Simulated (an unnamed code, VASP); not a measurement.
# Cross-check of TiS2 between VASP and the unnamed code, part 2 of 2

Wanted: the spread between two codes on one cell, functional and k mesh. The cell is taken from a series of runs on this material, whose earlier steps may have relaxed, scaled, displaced or heated it; both programs get it as it stands.

VASP 6.6.1 and the unnamed code.

So far: The starting structure; VASP: zone-centre phonons, PBEsol with D3(BJ).

### 3. The unnamed code: zone-centre phonons, PBEsol with D3(BJ)

Level of this step: the unnamed code beside VASP: Kohn-Sham DFT, plane waves, PBEsol with D3(BJ) (unnamed code).

The unnamed code runs on its PAW soft_1 files.

The same cell, functional, mesh and smearing now go to the unnamed code, which takes its cutoff from its data sets.

input.yaml

```yaml
crystal:
  lattice:
    - [3.3399335832, 0.0, 0.0]
    - [-1.6699667916, 2.89246733, 0.0]
    - [0.0, 0.0, 5.5212939359]
  atoms:
    - { symbol: S, position: [0.3333333333, 0.6666666667, 0.258433562] }
    - { symbol: S, position: [0.6666666667, 0.3333333333, 0.741566438] }
    - { symbol: Ti, position: [0.0, 0.0, 0.0] }
kpoints:
  mp_grid: { grid: [15, 15, 8] }
hamiltonian:
  xc: pbesol
  dispersion: d3bj
  pseudopotentials: { kind: paw, paw: { folder: soft_1 }, xc_functional: pbe }
scf:
  occupations: { method: methfessel_paxton, width: 0.2 }
output:
  eigenvalues: true
phonons:
  method: dfpt
```

On the command line:

```console
$ dft run input.yaml --threads 4 --pin off --max-ram 10240MiB --backend cpu --events-out ev --progress --plain --runs-dir out
```

Numbers of over 12 decimals in the logs are rounded to 6 here.

The log of the run:

```text
Engine: dft, aarch64-unknown-linux-gnu
Pseudopotentials: kind: paw
Pseudopotential: S, paw, valence charge 6, recommended cutoff 420 eV (normal), soft_1/S.paw
Pseudopotential: Ti, paw, valence charge 12, recommended cutoff 420 eV (normal), soft_1/Ti.paw
Functional definition: PBEsol
  exchange = pbesol_x
  correlation = pbesol_c
Crystal: 3 atoms, lattice volume = 53.339 Å³
Basis set: ecut = 420 eV, 1051 PW (Γ), exchange–correlation on 48×48×80 points (8 copies of the dense FFT grid, shifted against one another)
Bands: 16, of which v1, the nominal top of the filled ones, is band 12 counted from 1 (11 counted from 0)
Symmetry: 12 space group operations
k-points: 488 of 1800 (irreducible under 2 space group operations, time reversal used)
Non-local potential: S, projectors of the file, l = 0: 2, l = 1: 2, l = 2: 1
Non-local potential: Ti, projectors of the file, l = 0: 3, l = 1: 2, l = 2: 3, l = 3: 1
PAW form: soft (Blöchl's): semilocal exchange-correlation on the pseudo side does not see the compensation charge
PAW frozen core: S, regenerated for the run's functional, and the local potential with it (the file was generated under x = pbe(κ = 0.804, μ = 0.219515), c = pbe(β = 0.066725))
PAW frozen core: Ti, regenerated for the run's functional, and the local potential with it (the file was generated under x = pbe(κ = 0.804, μ = 0.219515), c = pbe(β = 0.066725))
PAW one-centre angular grid: S, 110 points (default); XC on 64 Gauss nodes
PAW one-centre angular grid: Ti, 590 points (default); XC on 64 Gauss nodes
Initial density: superposition of atomic densities (chi_scale 0.1, normalization cell, long waves kept (reshape's long-wave potential 0.05 eV rms))
Initial wavefunctions: pseudopotential atomic-orbital guess
Functional: x = pbesol(κ = 0.804, μ = 0.123457), c = pbesol(β = 0.046)
SCF iter   1: F=—  HF=-4250.811142 eV  |F-HF|=—  |Δ(HF+E_count)|=         —  Δρ=9.73e-2  dr2=1.58e1  ethr=3.10e-3  ⟨swp⟩=5.4  Hψ=41872  notcnv=0
preconditioner: auto → Kerker (q_TF=auto, 2.388 Å⁻¹)  [metal: Δε(μ)=0.005 eV  Ē_g=6.607 eV  σ=0.200 eV  W_gap=0.02  n_scr=10 (ndim 8)  ℏωp=20.3 eV  f_vac=0.000  D(μ)=1.33/eV (n_scr^D=2)]
SCF iter   2: F=—  HF=-4249.566834 eV  |F-HF|=—  |Δ(HF+E_count)|=    1.24e0  S|Δr|=    0.00e0  Δρ=5.10e-2  dr2=5.31e0  ethr=3.10e-3  ⟨swp⟩=2.7  Hψ=14326  notcnv=0  defer=1
SCF iter   3: F=—  HF=-4248.847389 eV  |F-HF|=—  |Δ(HF+E_count)|=   7.19e-1  S|Δr|=    0.00e0  Δρ=1.01e-2  dr2=1.75e-1  ethr=3.10e-3  ⟨swp⟩=3.2  Hψ=13577  notcnv=0  defer=3
SCF iter   4: F=—  HF=-4248.819507 eV  |F-HF|=—  |Δ(HF+E_count)|=   2.79e-2  S|Δr|=    0.00e0  Δρ=3.82e-3  dr2=1.13e-2  ethr=7.30e-4  ⟨swp⟩=1.4  Hψ=11660  notcnv=0
SCF iter   5: F=—  HF=-4248.818956 eV  |F-HF|=—  |Δ(HF+E_count)|=   5.51e-4  S|Δr|=    0.00e0  Δρ=1.58e-3  dr2=1.93e-3  ethr=4.70e-5  ⟨swp⟩=2.2  Hψ=11000  notcnv=0
SCF iter   6: F=—  HF=-4248.819096 eV  |F-HF|=—  |Δ(HF+E_count)|=   1.40e-4  S|Δr|=    0.00e0  Δρ=4.61e-4  dr2=1.54e-4  ethr=8.06e-6  ⟨swp⟩=2.6  Hψ=11467  notcnv=0
SCF iter   7: F=—  HF=-4248.819102 eV  |F-HF|=—  |Δ(HF+E_count)|=   5.90e-6  S|Δr|=    0.00e0  Δρ=8.21e-5  dr2=5.29e-6  ethr=6.43e-7  ⟨swp⟩=2.6  Hψ=13634  notcnv=0
SCF iter   8: F=—  HF=-4248.819105 eV  |F-HF|=—  |Δ(HF+E_count)|=   3.26e-6  S|Δr|=    0.00e0  Δρ=1.89e-5  dr2=2.43e-7  ethr=2.21e-8  ⟨swp⟩=2.2  Hψ=11009  notcnv=0
SCF iter   9: F=—  HF=-4248.819106 eV  |F-HF|=—  |Δ(HF+E_count)|=   3.50e-7  S|Δr|=    0.00e0  Δρ=7.41e-6  dr2=4.17e-8  ethr=1.01e-9  ⟨swp⟩=2.2  Hψ=11012  notcnv=0
SCF iter  10: F=—  HF=-4248.819106 eV  |F-HF|=—  |Δ(HF+E_count)|=   2.62e-9  S|Δr|=    0.00e0  Δρ=7.38e-7  dr2=2.95e-10  ethr=1.74e-10  ⟨swp⟩=2.7  Hψ=11484  notcnv=0
SCF iter  11: F=—  HF=-4248.819106 eV  |F-HF|=—  |Δ(HF+E_count)|=  2.98e-10  S|Δr|=    0.00e0  Δρ=1.88e-7  dr2=1.76e-11  ethr=1.23e-12  ⟨swp⟩=2.6  Hψ=14084  notcnv=0
SCF iter  12: F=-4248.819106 eV  HF=-4248.819106 eV  |F-HF|=0.00e0  |Δ(HF+E_count)|=  1.82e-11  S|Δr|=    0.00e0  Δρ=4.76e-8  dr2=1.47e-12  ethr=1.00e-12  ⟨swp⟩=6.9  Hψ=37443  notcnv=0
the search or the solves at the SCF's close seem to have found levels that the self-consistency loop had missed (the run counts 8). By its estimate they hold under 1e-12 electrons; where the run keeps them, the occupations were computed again with them
SCF 1 converged in 12 iterations: F = -4248.819106 eV  dr2 = 1.47e-12
  greatest PAW one-centre occupation: 0.998 electrons in one spin orbital (limit 2), on the Ti atom at site 2 (counted from 0), in its partial waves of l = 0
DFPT response loops at Γ: preconditioner auto → Kerker (q_TF=auto, 2.388 Å⁻¹) (partly filled bands, converged f_vac=0.001); β = 1.00, the filter's whole step (`scf.mixing.beta` (0.50) is not read by the response loops under this deck's `scf.mixing.preconditioner`; to damp them name `kerker` or `kerker_dos`, under which they read `scf.mixing.beta`, and type it under 1.00, their step now; both keys bind the ground state too); Broyden in place of MSR1
SCF converged after 12 iterations
Stability not checked: this state was not tested for a lower state beside it, because cold or Methfessel-Paxton smearing, or corrected tetrahedra, fill the levels in a way that the test cannot read (fill_not_monotonic; see scf.lower_state_search)
Free energy (F): -4248.819106 eV
Harris-Foulkes:  -4248.819106 eV  (|F-HF|=0.00e0)
Internal energy: -4248.821157 eV  (E = F + TS)
E sigma→0 (E₀):  -4248.819619 eV
Entropy (-TS):   0.002051 eV (0.684 meV/atom)
Fermi energy:    8.699230 eV
--- Per-component energies (eV) ---
  E_band       = -192.340866
  E_kinetic    = 491.380312
  E_local      = -1541.057137  (includes V_loc(G=0)·N_el)
  E_nonlocal   = 130.077616
  E_hartree    = 614.786141
  E_xc         = -292.202915
  E_vxc        = -311.397960  (∫ρ·V_xc dr)
  E_paw        = -2200.655007  (= ΣΔE_a)
  E_vpaw       = -190.915909  (= ΣTr[D̂ρ^β])
  E_aug_tail   = -0.000075  (compensation charges beyond the density's cutoff)
  E_ewald      = -1450.339744
  E_disp       = -1.073632  (pairwise vdW)
  E_core_change = 0.263283  (= ΣΔE_core)
  E_smearing   = 0.002051  (= −TS)
  E_closure    = 0.000000  (closes the sum)
  Σ components = -4248.819106   (vs F -4248.819106, Δ=0.00e0)
--- Band table (eV; the first three rows and the last of 488) ---
  k-point 0: bands = [... 8 lower, 5.9408, 8.8983, 8.9495, 8.9495, 9.2687, 9.2687, 9.5685, 12.2875]
  k-point 1: bands = [... 8 lower, 5.9499, 8.3776, 8.9083, 8.9083, 9.2656, 9.2656, 9.8635, 12.3522]
  k-point 2: bands = [... 8 lower, 5.9724, 7.4846, 8.8141, 8.8141, 9.2561, 9.2561, 10.1542, 12.5087]
  k-point 487: bands = [... 8 lower, 5.2634, 5.5989, 6.0533, 6.8639, 9.7540, 10.4224, 10.6982, 11.7702]
--- Phonons (Γ-DFPT): 4 representative perturbations + reference, on 488 of 1800 k-points (Σ response iterations 12) ---
  k mesh reduced under 2 symmetry operations, with k and −k counted as one. Each operation leaves every solved perturbation unchanged. A smaller set is not used because it would not reduce the number of displacements times k-points to solve
  ASR residual: 1.934e-5 → 0.000e0 eV/Å²; symmetrization residual: 4.833e-6 eV/Å²
  pairwise dispersion correction: d3bj (s6 = 1.0, s8 = 2.9491, a1 = 0.4466, a2_bohr = 6.1742), with the weights of each atom's references fixed at the reference crystal's, and the forces and stress that the weights' published response gives there kept as a pressure on the atom's counted neighbours (hamiltonian.dispersion)
  ASR residual per site (eV/Å²): 1.93e-5 1.93e-5 1.74e-5
  Γ frequencies (cm⁻¹): 0.00 0.00 0.00 184.42 184.42 243.90 243.90 338.02 382.85
  non-analytic LO–TO correction: not included (Born effective charges unavailable; polar crystals: no LO–TO splitting at Γ)
```

Elapsed: 45 s, on 4 threads of Arm Neoverse V1, shared host; peak memory 1.4 GiB.

### 4. Differences

Known differences besides the potentials themselves: the cutoff is 420 eV in the unnamed code and 500 eV in VASP; the unnamed code makes its cores anew for this functional, VASP keeps those of its PBE data sets; the unnamed code takes the dispersion share of the force constants at frozen C6 weights, VASP differentiates the full forces; VASP uses finite displacements, the unnamed code perturbation theory. Total energies have different zeros and are not compared.

The two programs side by side:

| quantity | unnamed code | VASP | difference |
| --- | --- | --- | --- |
| optical mode 1 to 2 (cm⁻¹) | 184.4 | 184.0 | +0.20 % |
| optical mode 3 to 4 (cm⁻¹) | 243.9 | 243.9 | -0.02 % |
| optical mode 5 (cm⁻¹) | 338.0 | 338.2 | -0.05 % |
| optical mode 6 (cm⁻¹) | 382.9 | 383.7 | -0.22 % |

Modes are paired by rising frequency, not by their patterns, so a pair may set unlike modes beside each other; they are those without the splitting of longitudinal modes.

### 5. Summary of results

| Quantity | Value |
| --- | --- |
| r.m.s. difference of the optical zone-centre modes, each program's sorted by frequency (zone-centre phonons, PBEsol with D3(BJ)) | 0.41 cm⁻¹ |

The r.m.s. difference of the optical zone-centre modes, each program's sorted by frequency is 0.41 cm⁻¹ (zone-centre phonons, PBEsol with D3(BJ)). Such differences can come from data sets, numerical settings and the points named under the comparisons, not from the functional's error against experiment.

[Lines on the potential files, build, host, timing and source positions are cut from VASP's logs without a mark.]

[Logs are printed without paths, hosts, clocks, repeated set-up lines and the standing remarks that a program may print on its own settings, such as how far it seeks lower states.]

[Hosts, paths, dates, database ids (printed as entryN), source tags and the programs' standing remarks are cut or masked in the printed files.]

[VASP runs that did not converge can be left out without a line of their own.]
